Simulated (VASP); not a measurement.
# Ti2O3 (Tistarite) with r2SCAN: from relaxation to properties, part 2 of 2

Aim: relax Ti2O3 (Tistarite), then compute properties on the relaxed cell. Left out of this account: 1 further run (core levels: core levels are not valid at this level). The start is a cell from a database of measured crystal structures.

VASP 6.6.1; r2SCAN, no spin polarisation; plane waves and PAW (Ti_sv, O).

Still holding for the runs below: This run has no spin polarisation, although Ti can carry a moment. The k-mesh is coarse for a metal.

So far. Step 5 (Total and projected DOS (r2SCAN)): The finer mesh and the other smearing move the Fermi level by -0.01 eV from the 5×5×5 run, a small shift, which tests the Fermi level alone. Of the states within 0.3 eV of the Fermi level, the largest shares in the PAW spheres are Ti d 79 % and O p 7 %. The rest lies in smaller channels or between the spheres.

The database entry behind the starting cell differs from later determinations by our own check (about 0.2 % off), so it need not match the best structure at ambient conditions.

**7. Volume scan with r2SCAN**

An equation of state needs energies on both sides of the minimum, all on one mesh and cutoff.

Contents of INCAR:

```
SYSTEM = Ti2O3
PREC = Accurate
ENCUT = 520
EDIFF = 1E-06
NELM = 100
ISMEAR = 0
SIGMA = 0.05
LREAL = .FALSE.
ALGO = Normal
METAGGA = R2SCAN
LASPH = .TRUE.
NBANDS = 52
LORBIT = 11
LWAVE = .FALSE.
LCHARG = .FALSE.
KPAR = 8
ISIF = 2
```

Contents of POSCAR:

```
Ti2O3
1.0
    2.5018430339      1.4444397491      4.4992676783
   -2.5018430339      1.4444397491      4.4992676783
    0.0000000000     -2.8888794982      4.4992676783
Ti O
4 6
Direct
    0.3442398145      0.3442398145      0.3442398145
    0.1557601855      0.1557601855      0.1557601855
    0.6557601855      0.6557601855      0.6557601855
    0.8442398145      0.8442398145      0.8442398145
    0.5645639169      0.9354360831      0.2500000000
    0.2500000000      0.5645639169      0.9354360831
    0.9354360831      0.2500000000      0.5645639169
    0.4354360831      0.0645639169      0.7500000000
    0.7500000000      0.4354360831      0.0645639169
    0.0645639169      0.7500000000      0.4354360831
```

Contents of KPOINTS:

```
Automatic mesh
0
Gamma
5 5 5
0 0 0
```

Potentials, in the order of the species: Ti_sv and O (PBE family, release 64).

Command:

```console
$ mpirun -np 8 vasp_std
```

The job ended after 48 s (8 MPI ranks of Intel Xeon 6975P-C (Granite Rapids), shared host; peak memory 2.5 GiB; 5.3 min of CPU time).

The scan keeps the cell's shape and the fractional positions fixed.

This step gave:

```
SCF cycles              : 16
free energy (TOTEN)     : -119.0728 eV
energy at zero smearing : -119.0713 eV
Fermi energy            : 9.849 eV
pressure                : 16.77 GPa
```

Force by atom:

| atom | x (eV/Å) | y (eV/Å) | z (eV/Å) | size |
| --- | --- | --- | --- | --- |
| Ti1 | 0.000 | 0.000 | 0.198 | 0.198 |
| Ti2 | 0.000 | 0.000 | -0.198 | 0.198 |
| Ti3 | 0.000 | 0.000 | -0.198 | 0.198 |
| Ti4 | 0.000 | 0.000 | 0.198 | 0.198 |
| O5 | 0.222 | 0.000 | 0.000 | 0.222 |
| O6 | -0.111 | 0.192 | 0.000 | 0.222 |
| O7 | -0.111 | -0.192 | 0.000 | 0.222 |
| O8 | -0.222 | 0.000 | 0.000 | 0.222 |
| O9 | 0.111 | -0.192 | 0.000 | 0.222 |
| O10 | 0.111 | 0.192 | 0.000 | 0.222 |

The pressure here is 16.77 GPa.

**8. Volume scan with r2SCAN (run 2)**

INCAR is that of step 7.

Edit POSCAR of step 7 so:

```diff
@@ -2,5 +2,5 @@
 1.0
-    2.5018430339      1.4444397491      4.4992676783
-   -2.5018430339      1.4444397491      4.4992676783
-    0.0000000000     -2.8888794982      4.4992676783
+    2.5194622273      1.4546121951      4.5309537060
+   -2.5194622273      1.4546121951      4.5309537060
+    0.0000000000     -2.9092243904      4.5309537060
 Ti O
```

KPOINTS is that of step 7.

Command:

```console
$ mpirun -np 8 vasp_std
```

It took 46 s on 8 MPI ranks; peak memory 2.5 GiB.

Numbers from this step:

```
free energy (TOTEN)     : -119.2531 eV
energy at zero smearing : -119.2515 eV
Fermi energy            : 9.555 eV
pressure                : 10.56 GPa
```

Force by atom:

```
atom  x (eV/Å)  y (eV/Å)  z (eV/Å)   size
 Ti1     0.000     0.000     0.126  0.126
 Ti2     0.000     0.000    -0.126  0.126
 Ti3     0.000     0.000    -0.126  0.126
 Ti4     0.000     0.000     0.126  0.126
  O5     0.145     0.000     0.000  0.145
  O6    -0.073     0.126     0.000  0.145
  O7    -0.073    -0.126     0.000  0.145
  O8    -0.145     0.000     0.000  0.145
  O9     0.073    -0.126     0.000  0.145
 O10     0.073     0.126     0.000  0.145
```

The pressure falls from 16.77 to 10.56 GPa.

The run ends at a pressure of 10.56 GPa, with forces up to 0.15 eV/Å.

**9. Volume scan with r2SCAN (run 3)**

INCAR is that of step 8.

Edit POSCAR of step 8 so:

```diff
@@ -2,5 +2,5 @@
 1.0
-    2.5194622273      1.4546121951      4.5309537060
-   -2.5194622273      1.4546121951      4.5309537060
-    0.0000000000     -2.9092243904      4.5309537060
+    2.5368383780      1.4646443204      4.5622026500
+   -2.5368383780      1.4646443204      4.5622026500
+    0.0000000000     -2.9292886409      4.5622026500
 Ti O
```

KPOINTS is that of step 8.

Command:

```console
$ mpirun -np 8 vasp_std
```

Wall time 46 s (8 MPI ranks); peak memory 2.5 GiB; 5 min of CPU time.

The pressure falls from 10.56 to 4.96 GPa.

The run ends at a pressure of 4.96 GPa, with forces up to 0.074 eV/Å.

**10. Volume scan with r2SCAN (run 4)**

INCAR is that of step 9.

Edit POSCAR of step 9 so:

```diff
@@ -2,5 +2,5 @@
 1.0
-    2.5368383780      1.4646443204      4.5622026500
-   -2.5368383780      1.4646443204      4.5622026500
-    0.0000000000     -2.9292886409      4.5622026500
+    2.5539796978      1.4745408660      4.5930292787
+   -2.5539796978      1.4745408660      4.5930292787
+    0.0000000000     -2.9490817321      4.5930292787
 Ti O
```

KPOINTS is that of step 9.

Command:

```console
$ mpirun -np 8 vasp_std
```

Run time: 60 s. Hardware: 8 MPI ranks; peak memory 2.7 GiB.

The pressure falls from 4.96 to -0.08 GPa, so it vanishes between these two volumes.

**11. Volume scan with r2SCAN (run 5)**

INCAR is that of step 10.

Edit POSCAR of step 10 so:

```diff
@@ -2,5 +2,5 @@
 1.0
-    2.5539796978      1.4745408660      4.5930292787
-   -2.5539796978      1.4745408660      4.5930292787
-    0.0000000000     -2.9490817321      4.5930292787
+    2.5708939636      1.4843063219      4.6234475776
+   -2.5708939636      1.4843063219      4.6234475776
+    0.0000000000     -2.9686126439      4.6234475776
 Ti O
```

KPOINTS is that of step 10.

Command:

```console
$ mpirun -np 8 vasp_std
```

The job ended after 61 s (8 MPI ranks; peak memory 2.6 GiB; 6.8 min of CPU time).

The pressure falls from -0.08 to -4.61 GPa.

The run ends at a pressure of -4.61 GPa, with forces up to 0.057 eV/Å.

**12. Volume scan with r2SCAN (run 6)**

INCAR is that of step 11.

Edit POSCAR of step 11 so:

```diff
@@ -2,5 +2,5 @@
 1.0
-    2.5708939636      1.4843063219      4.6234475776
-   -2.5708939636      1.4843063219      4.6234475776
-    0.0000000000     -2.9686126439      4.6234475776
+    2.5875885480      1.4939449447      4.6534708057
+   -2.5875885480      1.4939449447      4.6534708057
+    0.0000000000     -2.9878898895      4.6534708057
 Ti O
```

KPOINTS is that of step 11.

Command:

```console
$ mpirun -np 8 vasp_std
```

It took 59 s on 8 MPI ranks; peak memory 2.6 GiB.

The pressure falls from -4.61 to -8.69 GPa.

The run ends at a pressure of -8.69 GPa, with forces up to 0.11 eV/Å.

**13. Volume scan with r2SCAN (run 7)**

A prediction first. A parabola through the 6 pressures of evenly scaled cells so far, P = -0.09 -239.7 t +526 t² GPa with t = ln(V/V₁) and V₁ the volume at scale 1, gives -12.27 GPa at t = +0.0583.

INCAR is that of step 12.

Edit POSCAR of step 12 so:

```diff
@@ -2,5 +2,5 @@
 1.0
-    2.5875885480      1.4939449447      4.6534708057
-   -2.5875885480      1.4939449447      4.6534708057
-    0.0000000000     -2.9878898895      4.6534708057
+    2.6040704481      1.5034607742      4.6831115463
+   -2.6040704481      1.5034607742      4.6831115463
+    0.0000000000     -3.0069215484      4.6831115463
 Ti O
```

KPOINTS is that of step 12.

Command:

```console
$ mpirun -np 8 vasp_std
```

The job ended after 61 s (8 MPI ranks; peak memory 2.6 GiB; 6.7 min of CPU time).

The pressure falls from -8.69 to -12.37 GPa. The parabola predicted -12.27 GPa, +0.10 GPa off.

**14. Comparing the runs**

Times are for 8 MPI ranks of Intel Xeon 6975P-C (Granite Rapids), shared host. The runs compared:

```csv
no.,volume scale,energy above the lowest point (meV/atom),pressure (GPa),time,memory (GiB)
1,0.94,31.92,16.77,48 s,2.5
2,0.96,13.9,10.56,46 s,2.5
3,0.98,3.5,4.964,46 s,2.5
4,1,0,-0.07626,60 s,2.7
5,1.02,2.71,-4.611,61 s,2.6
6,1.04,10.99,-8.693,59 s,2.6
7,1.06,24.31,-12.37,61 s,2.6
```

**15. Fit for r2SCAN**

This step: Birch-Murnaghan fit, r2SCAN; plane waves and PAW (VASP 6.6.1).

This step runs nothing: it gathers the runs above.

This step gave:

| Quantity | Value |
| --- | --- |
| pressure derivative of the bulk modulus | 4.226 |
| r.m.s. error of the fit | 4.60e-6 eV/atom |
| minimum inside the sampled range | yes |
| bulk modulus | 238.1 GPa |
| equilibrium volume of the fit | 10.39 Å³/atom |

Energy above the fitted minimum against volume:

| volume (Å³/atom) | energy above the fitted minimum (eV/atom) |
| --- | --- |
| 9.756 | 0.0319 |
| 9.963 | 0.0139 |
| 10.171 | 0.00350 |
| 10.378 | 5.0e-7 |
| 10.586 | 0.00271 |
| 10.793 | 0.0110 |
| 11.001 | 0.0243 |

The fitted volume lies +0.09 % from the relaxed one. The atoms bear forces along the scan, since they were held; freeing them would lower the modulus.

**16. Self-consistent run (r2SCAN), changed input**

This step: r2SCAN, no spin polarisation; plane waves and PAW (Ti_sv, O) (VASP 6.6.1).

This run is made with a changed input; what comes of it follows.

Edit INCAR of step 13 so:

```diff
@@ -4,3 +4,3 @@
 EDIFF = 1E-06
-NELM = 100
+NELM = 58
 ISMEAR = 0
@@ -11,3 +11,3 @@
 LASPH = .TRUE.
-NBANDS = 52
+NBANDS = 41
 LORBIT = 11
```

Edit POSCAR of step 13 so:

```diff
@@ -2,5 +2,5 @@
 1.0
-    2.6040704481      1.5034607742      4.6831115463
-   -2.6040704481      1.5034607742      4.6831115463
-    0.0000000000     -3.0069215484      4.6831115463
+    2.5539796978      1.4745408660      4.5930292787
+   -2.5539796978      1.4745408660      4.5930292787
+    0.0000000000     -2.9490817321      4.5930292787
 Ti O
```

KPOINTS is that of step 13.

Command:

```console
$ mpirun -np 8 vasp_std
```

The job ended after 5.6 s (8 MPI ranks).

The input was rejected at the start.

VASP's message: “The number of bands is not sufficient to hold all electrons. I am sorry, but this calculation does not make sense. If you want to”. No number of this run is used.

The fault in the input: too few bands (NBANDS = 41). Raise NBANDS over half the electron count, with some empty bands.

**17. What came out**

| Item | Value |
| --- | --- |
| relaxed volume | 10.38 Å³/atom |
| relaxed conventional cell a, b, c | 5.108, 5.108, 13.779 Å; angles 90.0, 90.0, 120.0° |
| space group after relaxing, within 0.02 Å | R-3c (No. 167) |
| band gap | none, a metal |
| DOS at the Fermi level | 1.55 states/eV/cell |
| largest field gradient Vzz | -26.98 V/Å² on O5 |
| bulk modulus from the fit | 238 GPa |
| volume from the fit | 10.4 Å³/atom |

With r2SCAN, Ti2O3 (Tistarite) relaxes to 10.38 Å³/atom in space group R-3c (held by the symmetry of the run), comes out as a metal and has a bulk modulus of 238 GPa at fixed shape and positions, an upper bound. Against the listed cell the volume lies -0.6 % (a -0.8 %, c +1.0 %). Band structure (r2SCAN): Of the bands kept, 3 cross the Fermi level on this path. Experiment finds a gap of 0.1 eV (pmc:6637208), which r2SCAN misses altogether here. The k-sampling is coarse for a metal, so the Fermi level, pressures and the shape of the cell carry errors. Magnetism was not tested. No search among competing phases was made, and a listed structure need not be the one stable at ambient conditions. All values are for a static lattice at zero temperature.

[Lines on the potential files, build, host, timing and source positions are cut from VASP's logs without a mark.]

[Logs are printed without paths, hosts, clocks, repeated set-up lines and the standing remarks that a program may print on its own settings, such as how far it seeks lower states.]

[Hosts, paths, dates, database ids (printed as entryN), source tags and the programs' standing remarks are cut or masked in the printed files.]

[A measured line is paired with the nearest computed mode of its activity, which favours agreement.]

[In band tables of VASP the shares of atoms and orbitals are scaled to a sum of 1 inside the atoms' spheres.]
